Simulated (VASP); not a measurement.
# AlRh (Pm-3m) in VASP: single point with r2SCAN+D3(BJ)

Aim: the single point of AlRh with r2SCAN+D3(BJ).

Program: VASP 6.6.1. These are calculated values, not measurements. Logs are shortened: lines on timing, memory, paths and dates and some standing lists are left out, and cuts for length are marked.

## Step 1: The crystal as given

The structure is cubic, space group Pm-3m (No. 221). The conventional cell has a = 2.977 Å, b = 2.977 Å, c = 2.977 Å, α = 90.00°, β = 90.00°, γ = 90.00°. Al (site symmetry m-3m) is surrounded by 8 Rh at 2.58 Å. Rh (site symmetry m-3m) has 8 Al at 2.58 Å as nearest neighbours.

The cell comes from a database or a generator and needn't be the stable form of this composition.

## Step 2: Single point, r2SCAN+D3(BJ)

POSCAR reads:

```
AlRh
1.0
    2.9773220000      0.0000000000      0.0000000000
    0.0000000000      2.9773220000      0.0000000000
    0.0000000000      0.0000000000      2.9773220000
Al Rh
1 1
Direct
    0.0000000000      0.0000000000      0.0000000000
    0.5000000000      0.5000000000      0.5000000000
```

INCAR.step1 reads:

```
SYSTEM = AlRh
  PREC = Accurate
  ENCUT = 520
  ISMEAR = 1
  SIGMA = 0.02
  LREAL = .FALSE.
  LASPH = .TRUE.
  NELM = 100
  NBANDS = 16
  GGA = PE
  ALGO = Normal
  EDIFF = 1E-4
  LWAVE = .TRUE.
  LCHARG = .FALSE.
```

INCAR.step2 reads:

```
SYSTEM = AlRh
  PREC = Accurate
  ENCUT = 520
  EDIFF = 1E-6
  ISMEAR = 1
  SIGMA = 0.02
  LREAL = .FALSE.
  LASPH = .TRUE.
  NELM = 100
  ALGO = Normal
  ISIF = 2
  LWAVE = .FALSE.
  LCHARG = .FALSE.
  METAGGA = R2SCAN
  LMIXTAU = .TRUE.
  IVDW = 12
  VDW_S6 = 1.0
  VDW_S8 = 0.78981345
  VDW_A1 = 0.49484001
  VDW_A2 = 5.73083694
  NBANDS = 16
  ISTART = 1
```

KPOINTS reads:

```
regular mesh
0
G
  6 6 6
  0 0 0
```

Potentials or basis: VASP PAW PBE potentials, release 64 (Al, Rh_pv).

Command:

```
> cat potpaw_PBE.64/Al/POTCAR potpaw_PBE.64/Rh_pv/POTCAR > POTCAR
> cp INCAR.step1 INCAR
> mpirun -np 1 vasp_std > vasp.out
> cp INCAR.step2 INCAR
> mpirun -np 1 vasp_std > vasp.out
```

OUTCAR:

```text
SYSTEM = AlRh
   PREC = Accurate
   ENCUT = 520
   EDIFF = 1E-6
   ISMEAR = 1
   LREAL = .FALSE.
   LASPH = .TRUE.
   NELM = 100
   ISIF = 2
   METAGGA = R2SCAN
   IVDW = 12
   ISTART = 1
 IVDW          = 12

 ion  position               nearest neighbor table
   1  0.000  0.000  0.000-   2 2.58   2 2.58   2 2.58   2 2.58   2 2.58   2 2.58   2 2.58   2 2.58

   2  0.500  0.500  0.500-   1 2.58   1 2.58   1 2.58   1 2.58   1 2.58   1 2.58   1 2.58   1 2.58

  LATTYP: Found a simple cubic cell.
 ALAT       =     2.9773220000

  Lattice vectors:

 A1 = (   2.9773220000,   0.0000000000,   0.0000000000)
 A2 = (   0.0000000000,   2.9773220000,   0.0000000000)
 A3 = (   0.0000000000,   0.0000000000,   2.9773220000)

Analysis of symmetry for initial positions (statically):
=====================================================================
 Subroutine PRICEL returns:
 Original cell was already a primitive cell.

 Routine SETGRP: Setting up the symmetry group for a
 simple cubic supercell.

 Subroutine GETGRP returns: Found 48 space group operations
 (whereof 48 operations were pure point group operations)
 out of a pool of 48 trial point group operations.

The static configuration has the point symmetry O_h .

Analysis of symmetry for dynamics (positions and initial velocities):
=====================================================================
 Subroutine PRICEL returns:
 Original cell was already a primitive cell.

 Routine SETGRP: Setting up the symmetry group for a
 simple cubic supercell.

 Subroutine GETGRP returns: Found 48 space group operations
 (whereof 48 operations were pure point group operations)
 out of a pool of 48 trial point group operations.

The dynamic configuration has the point symmetry O_h .

 Subroutine INISYM returns: Found 48 space group operations
 (whereof 48 operations are pure point group operations),
 and found     1 'primitive' translations

----------------------------------------------------------------------------------------

                                     Primitive cell

  volume of cell :      26.3923

  direct lattice vectors                    reciprocal lattice vectors
     2.977322000  0.000000000  0.000000000     0.335872304  0.000000000  0.000000000
     0.000000000  2.977322000  0.000000000     0.000000000  0.335872304  0.000000000
     0.000000000  0.000000000  2.977322000     0.000000000  0.000000000  0.335872304

  length of vectors
[... 78 lines left out ...]
   LREAL  =      F    real-space projection
   EDIFFG = 0.1E-04   stopping-criterion for IOM
   NSW    =      0    number of steps for IOM
   IBRION =     -1    ionic relax: 0-MD 1-quasi-New 2-CG
   NFREE  =      0    steps in history (QN), initial steepest desc. (CG)
   ISIF   =      2    stress and relaxation
   ISYM   =      2    0-nonsym 1-usesym 2-fastsym
   POTIM  = 0.5000    time-step for ionic-motion
   TEBEG  =    0.0;   TEEND  =   0.0 temperature during run
   PSTRESS=    0.0 pullay stress
   NELECT =      18.0000    total number of electrons
   NUPDOWN=      -1.0000    fix difference up-down
   EMIN   =  10.00;   EMAX   =-10.00  energy-range for DOS
   EFERMI =   0.00;   METHOD = LEGACY
   ISMEAR =     1;   SIGMA  =   0.02  broadening in eV -4-tet -1-fermi 0-gaus
   EFERMI_NEDOS =   21; number of points for ismear=-14 and -15
   IALGO  =     38    algorithm
   IMIX   =      4    mixing-type and parameters
     AMIX     =   0.40;   BMIX     =  1.00
     AMIX_MAG =   1.60;   BMIX_MAG =  1.00
  volume/ion in A,a.u.               =      13.20        89.05
  Fermi-wavevector in a.u.,A,eV,Ry     =   1.441031  2.723153 28.253438  2.076569
  Thomas-Fermi vector in A             =   2.559708
   LORBIT       =      0    0 simple, 1 ext, 2 COOP (PROOUT), +10 PAW based schemes
   METAGGA = R2SCAN    functional components
   LHFCALC =     F    Hartree Fock is set to
   AEXX    =    0.0000 exact exchange contribution
   IVDW    =    12    specifies the selected vdW correction
   LEPSILON=     F    determine dielectric tensor
   LRPA    =     F    only Hartree local field effects (RPA)
 non-spin polarized calculation
 Methfessel and Paxton  Order N= 1 SIGMA  =   0.02
  energy-cutoff  :      520.00
  volume of cell :       26.39
 maximum number of plane-waves:       739
 NGX is ok and might be reduce to    24
   NGX = 11   NGY = 11   NGZ = 11

 number of electron      17.9999996 magnetization

 Free energy of the ion-electron system (eV)
  ---------------------------------------------------
  ext. energy  EPLUGINS =         0.00000000
  ---------------------------------------------------
  free energy    TOTEN  =       -33.21825927 eV

  energy without entropy =      -33.21809900  energy(sigma->0) =      -33.21820584

 E-fermi :  11.6164     XC(G=0): -13.6884

 val. band max:       11.6076532501   @ k =   0.5000   0.3333   0.0000
 cond. band min:      11.9025150028   @ k =   0.5000   0.1667   0.0000
 fundamental gap:      0.2948617527
 Fermi energy:        11.6163857874

 k-point     1 :       0.0000    0.0000    0.0000
  band No.  band energies     occupation
      1     -36.6317      2.00000
      2     -36.6317      2.00000
      3     -36.6317      2.00000
      4       0.1721      2.00000
      5       6.4023      2.00000
      6       6.4023      2.00000
[... 357 lines left out ...]
      3     -36.7585      2.00000
      4       5.3252      2.00000
      5       5.3252      2.00000
      6       5.3252      2.00000
[... 8 lines left out ...]
     15      18.6167      0.00000
     16      22.4306      0.00000

------------------------ aborting loop because EDIFF is reached ----------------------------------------

 Edisp (eV)   -0.50788

 E8    (eV) :    -0.1801

  FORCE on cell =-STRESS in cart. coord.  units (eV):
  Direction    XX          YY          ZZ          XY          YZ          ZX
  --------------------------------------------------------------------------------------
  -------------------------------------------------------------------------------------
  Total      -0.44668    -0.44668    -0.44668    -0.00000     0.00000    -0.00000
  in kB     -27.11641   -27.11641   -27.11641    -0.00000     0.00000    -0.00000
  external pressure =      -27.12 kB  Pullay stress =        0.00 kB

 VOLUME and BASIS-vectors are now :
 -----------------------------------------------------------------------------
  energy-cutoff  :      520.00
  volume of cell :       26.39
      direct lattice vectors                 reciprocal lattice vectors
     2.977322000  0.000000000  0.000000000     0.335872304  0.000000000  0.000000000
     0.000000000  2.977322000  0.000000000     0.000000000  0.335872304  0.000000000
     0.000000000  0.000000000  2.977322000     0.000000000  0.000000000  0.335872304

 POSITION                                       TOTAL-FORCE (eV/Angst)
 -----------------------------------------------------------------------------------
      0.00000      0.00000      0.00000         0.000000      0.000000      0.000000
      1.48866      1.48866      1.48866         0.000000      0.000000      0.000000
 -----------------------------------------------------------------------------------
    total drift:                                0.000000     -0.000000     -0.000000

  FREE ENERGIE OF THE ION-ELECTRON SYSTEM (eV)
  ---------------------------------------------------
  free  energy   TOTEN  =       -33.7261380058 eV

  energy  without entropy=      -33.7259777376  energy(sigma->0) =      -33.72608458
```

OUTCAR.step1:

```text
SYSTEM = AlRh
   PREC = Accurate
   ENCUT = 520
   ISMEAR = 1
   LREAL = .FALSE.
   LASPH = .TRUE.
[... 597 lines left out ...]
      0.00000      0.00000      0.00000         0.000000      0.000000      0.000000
      1.48866      1.48866      1.48866         0.000000      0.000000      0.000000
 -----------------------------------------------------------------------------------
    total drift:                                0.000000     -0.000000     -0.000000

  FREE ENERGIE OF THE ION-ELECTRON SYSTEM (eV)
  ---------------------------------------------------
  free  energy   TOTEN  =       -13.1459336040 eV

  energy  without entropy=      -13.1457733358  energy(sigma->0) =      -13.14588018
```

OSZICAR.step1:

```text
N       E                     dE             d eps       ncg     rms          rms(c)
DAV:   1     0.135175741119E+03    0.13518E+03   -0.10367E+04   656   0.112E+03
DAV:   2    -0.113393294285E+02   -0.14652E+03   -0.14093E+03   712   0.323E+02
DAV:   3    -0.136222627474E+02   -0.22829E+01   -0.22797E+01   768   0.430E+01
DAV:   4    -0.136394605584E+02   -0.17198E-01   -0.17197E-01   784   0.385E+00
DAV:   5    -0.136397588668E+02   -0.29831E-03   -0.29831E-03   760   0.508E-01    0.101E+01
DAV:   6    -0.132388417449E+02    0.40092E+00   -0.17906E+00   656   0.159E+01    0.243E+00
DAV:   7    -0.131621141932E+02    0.76728E-01   -0.17065E-01   648   0.515E+00    0.208E+00
DAV:   8    -0.131461201967E+02    0.15994E-01   -0.15672E-02   696   0.975E-01    0.208E-01
DAV:   9    -0.131459442733E+02    0.17592E-03   -0.33610E-04   816   0.159E-01    0.110E-01
DAV:  10    -0.131459336040E+02    0.10669E-04   -0.24781E-05   352   0.605E-02
   1 F= -.13145934E+02 E0= -.13145880E+02  d E =-.160268E-03
```

Run time: 17 s. Hardware: 1 thread of Intel Xeon Platinum 8375C at 2.90GHz (Ice Lake), shared host; peak memory 0.15 GiB.

Results:

- Free energy: -33.7261 eV
- Pressure: -2.7 GPa
- Band gap on the k mesh: none (metal or under the smearing width)
- Dispersion energy per atom: -0.254 eV

Caveat: the PAW data sets were made with another functional, which shifts forces and pressure a little; pairwise dispersion overbinds metals, which lowers pressure and volume.
